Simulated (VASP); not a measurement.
# Cu2O: band edges, masses and strain, part 5 of 8

Aim: the gap of Cu2O, the masses at its band edges and their response to strain. The start is a cell from a database of measured crystal structures.

VASP 6.6.1, plane waves and PAW; the level of theory is named at each step.

So far, least gap on mesh and path (eV): step 3 (bands on a dense mesh) 0.491; step 6 (k-mesh 6×6×6, points per path segment 16) 0.491.

The database entry behind the starting cell differs from later determinations by our own check (0.1 to 0.3 % short, probably kX units), so it need not match the best structure at ambient conditions.

## 7. Strained cell, atoms relaxed, strain hydrostatic -0.5 %

Level of this step: PBEsol; plane waves and PAW (Cu, O) (VASP).

Strain can move atoms inside the cell where symmetry leaves them free, so a relaxation comes before the gap is read.

INCAR reads:

```
SYSTEM = Cu2O
PREC = Accurate
ENCUT = 520
EDIFF = 1E-06
NELM = 100
ISMEAR = 0
SIGMA = 0.02
LREAL = .FALSE.
ALGO = Normal
GGA = PS
NBANDS = 34
LORBIT = 11
LWAVE = .FALSE.
LCHARG = .FALSE.
KPAR = 4
IBRION = 2
NSW = 30
ISIF = 2
EDIFFG = -0.003
```

POSCAR reads:

```
Cu2O
1.0
    4.2387000000      0.0000000000      0.0000000000
    0.0000000000      4.2387000000      0.0000000000
    0.0000000000      0.0000000000      4.2387000000
Cu O
4 2
Direct
    0.2500000000      0.2500000000      0.2500000000
    0.2500000000      0.7500000000      0.7500000000
    0.7500000000      0.7500000000      0.2500000000
    0.7500000000      0.2500000000      0.7500000000
    0.0000000000      0.0000000000      0.0000000000
    0.5000000000      0.5000000000      0.5000000000
```

KPOINTS reads:

```
Automatic mesh
0
Gamma
6 6 6
0 0 0
```

Potentials, in the order of the species: Cu and O (PBE family, release 64).

Launch:

```bash
> mpirun -np 4 vasp_std
```

Log:

```text
[... set-up lines as in an earlier step ...]
 entering main loop
       N       E                     dE             d eps       ncg     rms          rms(c)
DAV:   1     0.528238713656E+03    0.52824E+03   -0.25667E+04  1368   0.260E+03
DAV:   2     0.547899810855E+02   -0.47345E+03   -0.45912E+03  1362   0.470E+02
DAV:   3    -0.305911469636E+02   -0.85381E+02   -0.82365E+02  1888   0.222E+02
DAV:   4    -0.362157844983E+02   -0.56246E+01   -0.55411E+01  2070   0.634E+01
DAV:   5    -0.362835664482E+02   -0.67782E-01   -0.67638E-01  1904   0.862E+00    0.193E+01
DAV:   6    -0.338099311426E+02    0.24736E+01   -0.69951E+01  1766   0.159E+02    0.134E+01
DAV:   7    -0.298801226765E+02    0.39298E+01   -0.16612E+01  1758   0.100E+02    0.327E+00
DAV:   8    -0.299821857345E+02   -0.10206E+00   -0.21274E+00  1860   0.967E+00    0.158E+00
DAV:   9    -0.299537262511E+02    0.28459E-01   -0.12987E-01  1884   0.483E+00    0.853E-01
DAV:  10    -0.299423022479E+02    0.11424E-01   -0.65422E-02  1886   0.473E+00    0.273E-01
DAV:  11    -0.299410027065E+02    0.12995E-02   -0.69906E-03  2102   0.108E+00    0.519E-02
DAV:  12    -0.299409919732E+02    0.10733E-04   -0.72120E-04  1742   0.274E-01    0.310E-02
DAV:  13    -0.299409898434E+02    0.21298E-05   -0.20532E-04  1792   0.221E-01    0.150E-02
DAV:  14    -0.299409864729E+02    0.33706E-05   -0.22031E-05  1814   0.103E-01    0.429E-03
DAV:  15    -0.299409862022E+02    0.27071E-06   -0.82545E-07   786   0.174E-02
   1 F= -.29940986E+02 E0= -.29940986E+02  d E =-.299410E+02
 curvature:   0.00 expect dE= 0.000E+00 dE for cont linesearch  0.000E+00
 trial: gam= 0.00000 g(F)=  0.925E-56 g(S)=  0.000E+00 ort = 0.000E+00 (trialstep = 0.100E+01)
 search vector abs. value=  0.100E-09
 reached required accuracy - stopping structural energy minimisation
```

It took 8 s on 4 MPI ranks of AMD EPYC 9R45, shared host; peak memory 0.69 GiB.

OUTCAR, selected parts (step 7):

```text
   ENCUT  =  520.0 eV  38.22 Ry    6.18 a.u.   7.88  7.88  7.88*2*pi/ulx,y,z

   NELECT =      56.0000    total number of electrons

 E-fermi :   4.8921

 k-point     1 :       0.0000    0.0000    0.0000
  band No.  band energies     occupation
    ...
     24       3.1741      2.00000
     25       3.1741      2.00000
     26       4.7802      2.00000
     27       4.7802      2.00000
     28       4.7802      2.00000
     29       5.3061      0.00000
     30       5.9044      0.00000
     31       5.9044      0.00000
     32      12.7657      0.00000
     33      12.7657      0.00000
    ...

  Total       -0.2722846     -0.2722846     -0.2722846      0.0000000     -0.0000000     -0.0000000
  in kB       -5.7284293     -5.7284293     -5.7284293      0.0000000     -0.0000000     -0.0000000
  external PRESSURE =      -5.7284293 kB  Pullay stress =       0.0000000 kB

 POSITION                                       TOTAL-FORCE (eV/Angst)
 -----------------------------------------------------------------------------------
      1.05967      1.05967      1.05967        -0.000000      0.000000      0.000000
      1.05967      3.17902      3.17902        -0.000000      0.000000      0.000000
      3.17902      3.17902      1.05967         0.000000     -0.000000      0.000000
      3.17902      1.05967      3.17902        -0.000000      0.000000     -0.000000
      0.00000      0.00000      0.00000         0.000000     -0.000000     -0.000000
      2.11935      2.11935      2.11935         0.000000     -0.000000     -0.000000
 -----------------------------------------------------------------------------------
    total drift:                               -0.000000      0.000000      0.000000

  FREE ENERGIE OF THE ION-ELECTRON SYSTEM (eV)
  ---------------------------------------------------
  free  energy   TOTEN  =       -29.9409862022 eV

  energy  without entropy=      -29.9409862022  energy(sigma->0) =      -29.94098620

[... 7 parts as in an earlier step ...]

[... 10 further parts left out ...]
```

CONTCAR:

```
Cu2O
   1.00000000000000
     4.2386999999999997    0.0000000000000000    0.0000000000000000
     0.0000000000000000    4.2386999999999997    0.0000000000000000
     0.0000000000000000    0.0000000000000000    4.2386999999999997
  Cu              O
     4     2
Direct
     0.2500000000000000    0.2500000000000000    0.2500000000000000
     0.2500000000000000    0.7500000000000000    0.7500000000000000
     0.7500000000000000    0.7500000000000000    0.2500000000000000
     0.7500000000000000    0.2500000000000000    0.7500000000000000
     0.0000000000000000    0.0000000000000000    0.0000000000000000
     0.5000000000000000    0.5000000000000000    0.5000000000000000
```

The forces vanish from the start, and no atom moves.

This step gave:

- SCF cycles: 15
- bands: 34
- free energy (TOTEN): -29.94 eV
- Fermi energy: 4.892 eV
- pressure: -0.5728 GPa
- gap on the k-mesh: 0.5259 eV
- least direct gap on the k-mesh: 0.5259 eV

## 8. Bands of the strained cell, strain hydrostatic -0.5 %

The gap is read at the strained, relaxed geometry.

INCAR: that of step 7 with these lines changed.

```diff
@@ -10,3 +10,3 @@
 GGA = PS
-NBANDS = 34
+NBANDS = 44
 LORBIT = 11
@@ -15,5 +15,2 @@
 KPAR = 4
-IBRION = 2
-NSW = 30
 ISIF = 2
-EDIFFG = -0.003
```

POSCAR is that of step 7.

KPOINTS is that of step 7.

KPOINTS_OPT reads:

```
Line mode
16
Line-mode
Reciprocal
  0.00000000   0.00000000   0.00000000 GAMMA
  0.00000000   0.50000000   0.00000000 X

  0.00000000   0.50000000   0.00000000 X
  0.50000000   0.50000000   0.00000000 M

  0.50000000   0.50000000   0.00000000 M
  0.00000000   0.00000000   0.00000000 GAMMA

  0.00000000   0.00000000   0.00000000 GAMMA
  0.50000000   0.50000000   0.50000000 R

  0.50000000   0.50000000   0.50000000 R
  0.00000000   0.50000000   0.00000000 X

  0.50000000   0.50000000   0.00000000 M
  0.50000000   0.50000000   0.50000000 R
```

Launch:

```bash
> mpirun -np 4 vasp_std
```

Log:

```text
[... set-up lines as in an earlier step ...]
 entering main loop
       N       E                     dE             d eps       ncg     rms          rms(c)
DAV:   1     0.552197098053E+03    0.55220E+03   -0.23556E+04  1792   0.200E+03
DAV:   2     0.632012455669E+02   -0.48900E+03   -0.44930E+03  1760   0.411E+02
DAV:   3    -0.306141290340E+02   -0.93815E+02   -0.87432E+02  1892   0.190E+02
DAV:   4    -0.362193699834E+02   -0.56052E+01   -0.55274E+01  2444   0.561E+01
DAV:   5    -0.362832967599E+02   -0.63927E-01   -0.63883E-01  2332   0.667E+00    0.193E+01
DAV:   6    -0.339018886263E+02    0.23814E+01   -0.43655E+01  2244   0.123E+02    0.134E+01
DAV:   7    -0.299604170515E+02    0.39415E+01   -0.12806E+01  2388   0.792E+01    0.280E+00
DAV:   8    -0.299742368234E+02   -0.13820E-01   -0.91071E-01  2440   0.589E+00    0.155E+00
DAV:   9    -0.299453847583E+02    0.28852E-01   -0.53552E-02  2192   0.262E+00    0.519E-01
DAV:  10    -0.299412191844E+02    0.41656E-02   -0.17182E-02  2416   0.192E+00    0.157E-01
DAV:  11    -0.299410432539E+02    0.17593E-03   -0.16371E-03  2572   0.474E-01    0.595E-02
DAV:  12    -0.299409859266E+02    0.57327E-04   -0.22560E-04  2464   0.162E-01    0.142E-02
DAV:  13    -0.299409865379E+02   -0.61133E-06   -0.44606E-05  2456   0.812E-02    0.582E-03
DAV:  14    -0.299409863602E+02    0.17775E-06   -0.37339E-06  1596   0.284E-02
   1 F= -.29940986E+02 E0= -.29940986E+02  d E =-.118013E-33
 Start KPOINTS_OPT (optional k-point list driver)
k-point batch [1-20\96]
       N       E                     dE             ncg
DAV:   1     0.119803778574E+05   -0.34818E+04     1784
DAV:   2     0.250732119159E+04   -0.94731E+04     1760
DAV:   3     0.716703228531E+03   -0.17906E+04     1872
DAV:   4     0.607844332657E+03   -0.10886E+03     2316
DAV:   5     0.606255126810E+03   -0.15892E+01     2160
DAV:   6     0.606218440231E+03   -0.36687E-01     2332
DAV:   7     0.606217229675E+03   -0.12106E-02     2204
DAV:   8     0.606217169128E+03   -0.60546E-04     2092
DAV:   9     0.606217165868E+03   -0.32607E-05     1552
DAV:  10     0.606217165483E+03   -0.38418E-06     1300
[...]
k-point batch [81-96\96]
       N       E                     dE             ncg
DAV:   1     0.144801594964E+05   -0.20839E+05     1432
DAV:   2     0.687923580174E+04   -0.76009E+04     1424
DAV:   3     0.545907776849E+04   -0.14202E+04     1536
DAV:   4     0.538395532899E+04   -0.75122E+02     1792
DAV:   5     0.538287955734E+04   -0.10758E+01     1736
DAV:   6     0.538285441541E+04   -0.25142E-01     1716
DAV:   7     0.538285335958E+04   -0.10558E-02     1728
DAV:   8     0.538285330490E+04   -0.54684E-04     1572
DAV:   9     0.538285330190E+04   -0.30012E-05     1288
DAV:  10     0.538285330159E+04   -0.30666E-06      936
```

Run time: 33 s. Hardware: 4 MPI ranks; peak memory 0.87 GiB; 2.2 min of CPU time.

Parts of OUTCAR (step 8):

```text
   NELECT =      56.0000    total number of electrons

 E-fermi :   4.9465

 k-point     1 :       0.0000    0.0000    0.0000
  band No.  band energies     occupation
    ...
     24       3.1738      2.00000
     25       3.1738      2.00000
     26       4.7799      2.00000
     27       4.7799      2.00000
     28       4.7799      2.00000
     29       5.3058      0.00000
     30       5.9044      0.00000
     31       5.9044      0.00000
     32      12.7656      0.00000
     33      12.7656      0.00000
    ...

  Total       -0.2147869     -0.2147869     -0.2147869      0.0000000      0.0000000     -0.0000000
  in kB       -4.5187706     -4.5187706     -4.5187706      0.0000000      0.0000000     -0.0000000
  external PRESSURE =      -4.5187706 kB  Pullay stress =       0.0000000 kB

 POSITION                                       TOTAL-FORCE (eV/Angst)
 -----------------------------------------------------------------------------------
      1.05967      1.05967      1.05967        -0.000000      0.000000     -0.000000
      1.05967      3.17902      3.17902         0.000000      0.000000      0.000000
      3.17902      3.17902      1.05967        -0.000000     -0.000000      0.000000
      3.17902      1.05967      3.17902        -0.000000     -0.000000     -0.000000
      0.00000      0.00000      0.00000         0.000000     -0.000000      0.000000
      2.11935      2.11935      2.11935         0.000000     -0.000000      0.000000
 -----------------------------------------------------------------------------------
    total drift:                               -0.000000      0.000000      0.000000

  FREE ENERGIE OF THE ION-ELECTRON SYSTEM (eV)
  ---------------------------------------------------
  free  energy   TOTEN  =       -29.9409863602 eV

  energy  without entropy=      -29.9409863602  energy(sigma->0) =      -29.94098636

[... 10 parts as in an earlier step ...]

[... 7 further parts left out ...]
```

Numbers from this step:

```
SCF cycles                        : 14
bands                             : 44
Fermi energy                      : 4.947 eV
pressure                          : -0.4519 GPa
least gap on mesh and path        : 0.5255 eV
least direct gap on mesh and path : 0.5259 eV
```

The electronic bands at the labelled points (eV, zero at the valence-band top; v1 is the highest filled band, c1 the lowest empty one):

```
          point     v4     v3     v2     v1    c1    c2    c3    c4
              Γ  -1.61   0.00   0.00   0.00  0.53  1.12  1.12  7.99
0.47 of the way  -1.61  -1.32  -0.14  -0.14  0.99  1.95  2.49  7.17
              X  -1.22  -1.22  -0.41  -0.41  2.26  2.26  4.17  4.17
0.47 of the way  -1.27  -1.27  -0.54  -0.54  2.24  2.24  3.89  3.89
              M  -1.23  -1.23  -0.68  -0.68  1.87  1.87  3.85  3.85
0.53 of the way  -1.55  -1.24  -0.57  -0.26  1.37  2.45  3.03  5.62
              Γ  -1.61   0.00   0.00   0.00  0.53  1.12  1.12  7.99
0.47 of the way  -1.56  -0.89  -0.89  -0.43  1.73  3.07  3.07  4.80
              R  -1.03  -0.58  -0.58  -0.58  2.38  2.38  2.38  4.90
0.47 of the way  -1.25  -1.09  -0.76  -0.59  2.30  2.94  2.97  4.48
              X  -1.22  -1.22  -0.41  -0.41  2.26  2.26  4.17  4.17
      jump to M  -1.23  -1.23  -0.68  -0.68  1.87  1.87  3.85  3.85
0.47 of the way  -1.01  -1.01  -0.88  -0.61  1.67  3.34  3.34  3.34
              R  -1.03  -0.58  -0.58  -0.58  2.38  2.38  2.38  4.90
```

Of the projections kept (Cu, O), the largest for each band there; the rest of the weight can lie on other orbitals:

```
point       v4       v3       v2       v1       c1       c2       c3       c4
    Γ  Cu 1.00  Cu 0.86  Cu 0.86  Cu 0.86  Cu 0.87  Cu 1.00  Cu 1.00  Cu 0.63
    X  Cu 0.84  Cu 0.84  Cu 0.87  Cu 0.87  Cu 0.64  Cu 0.64  Cu 1.00  Cu 1.00
    M  Cu 0.84  Cu 0.84  Cu 0.87  Cu 0.87  Cu 0.88  Cu 0.88  Cu 0.51  Cu 0.51
    Γ  Cu 1.00  Cu 0.86  Cu 0.86  Cu 0.86  Cu 0.87  Cu 1.00  Cu 1.00  Cu 0.63
    R  Cu 0.97  Cu 0.92  Cu 0.92  Cu 0.92  Cu 0.54  Cu 0.54  Cu 0.55  Cu 0.63
    X  Cu 0.84  Cu 0.84  Cu 0.87  Cu 0.87  Cu 0.64  Cu 0.64  Cu 1.00  Cu 1.00
```

For the least gap on mesh and path, step 6 gave 0.491 eV; this run, with strain hydrostatic -0.5 %, gives 0.525 eV.

## 9. Strained cell, atoms relaxed, strain hydrostatic 0.5 %

INCAR: that of step 8 with these lines changed.

```diff
@@ -10,3 +10,3 @@
 GGA = PS
-NBANDS = 44
+NBANDS = 34
 LORBIT = 11
@@ -15,2 +15,5 @@
 KPAR = 4
+IBRION = 2
+NSW = 30
 ISIF = 2
+EDIFFG = -0.003
```

POSCAR: that of step 8 with these lines changed.

```diff
@@ -2,5 +2,5 @@
 1.0
-    4.2387000000      0.0000000000      0.0000000000
-    0.0000000000      4.2387000000      0.0000000000
-    0.0000000000      0.0000000000      4.2387000000
+    4.2813000000      0.0000000000      0.0000000000
+    0.0000000000      4.2813000000      0.0000000000
+    0.0000000000      0.0000000000      4.2813000000
 Cu O
```

KPOINTS is that of step 8.

Launch:

```bash
> mpirun -np 4 vasp_std
```

Log:

```text
[... set-up lines as in an earlier step ...]
 entering main loop
       N       E                     dE             d eps       ncg     rms          rms(c)
DAV:   1     0.529739080504E+03    0.52974E+03   -0.25517E+04  1360   0.257E+03
DAV:   2     0.571516812585E+02   -0.47259E+03   -0.45804E+03  1368   0.472E+02
DAV:   3    -0.301108436119E+02   -0.87263E+02   -0.84174E+02  1874   0.226E+02
DAV:   4    -0.361048862313E+02   -0.59940E+01   -0.59032E+01  2098   0.653E+01
[...]
DAV:  13    -0.299090924465E+02    0.45436E-05   -0.22128E-04  1792   0.249E-01    0.160E-02
DAV:  14    -0.299090883250E+02    0.41216E-05   -0.24935E-05  1840   0.110E-01    0.388E-03
DAV:  15    -0.299090881288E+02    0.19617E-06   -0.87362E-07   802   0.167E-02
   1 F= -.29909088E+02 E0= -.29909088E+02  d E =-.299091E+02
[...]
reached required accuracy - stopping structural energy minimisation
```

The job ended after 8.6 s (4 MPI ranks; peak memory 0.7 GiB; 32 s of CPU time).

From OUTCAR (step 9):

```text
  Total       -2.0238943     -2.0238943     -2.0238943      0.0000000      0.0000000      0.0000000
  in kB      -41.3210572    -41.3210572    -41.3210572      0.0000000      0.0000000      0.0000000
  external PRESSURE =     -41.3210572 kB  Pullay stress =       0.0000000 kB

 POSITION                                       TOTAL-FORCE (eV/Angst)
 -----------------------------------------------------------------------------------
      1.07032      1.07032      1.07032         0.000000      0.000000     -0.000000
      1.07032      3.21097      3.21097        -0.000000     -0.000000      0.000000
      3.21097      3.21097      1.07032        -0.000000      0.000000      0.000000
      3.21097      1.07032      3.21097         0.000000     -0.000000     -0.000000
      0.00000      0.00000      0.00000        -0.000000     -0.000000     -0.000000
      2.14065      2.14065      2.14065        -0.000000     -0.000000     -0.000000
 -----------------------------------------------------------------------------------
    total drift:                               -0.000000      0.000000      0.000000

  FREE ENERGIE OF THE ION-ELECTRON SYSTEM (eV)
  ---------------------------------------------------
  free  energy   TOTEN  =       -29.9090881288 eV

  energy  without entropy=      -29.9090881288  energy(sigma->0) =      -29.90908813

[... 2 parts as in an earlier step ...]

[... 2 further parts left out ...]
[key lines of the parts left out:]
E-fermi :   4.5841
```

The forces vanish from the start, and no atom moves.

[end of part 5 of 8]

[Lines on the potential files, build, host, timing and source positions are cut from VASP's logs without a mark.]

[Logs are printed without paths, hosts, clocks, repeated set-up lines and the standing remarks that a program may print on its own settings, such as how far it seeks lower states.]

[Hosts, paths, dates, database ids (printed as entryN), source tags and the programs' standing remarks are cut or masked in the printed files.]

[In band tables of VASP the shares of atoms and orbitals are scaled to a sum of 1 inside the atoms' spheres.]
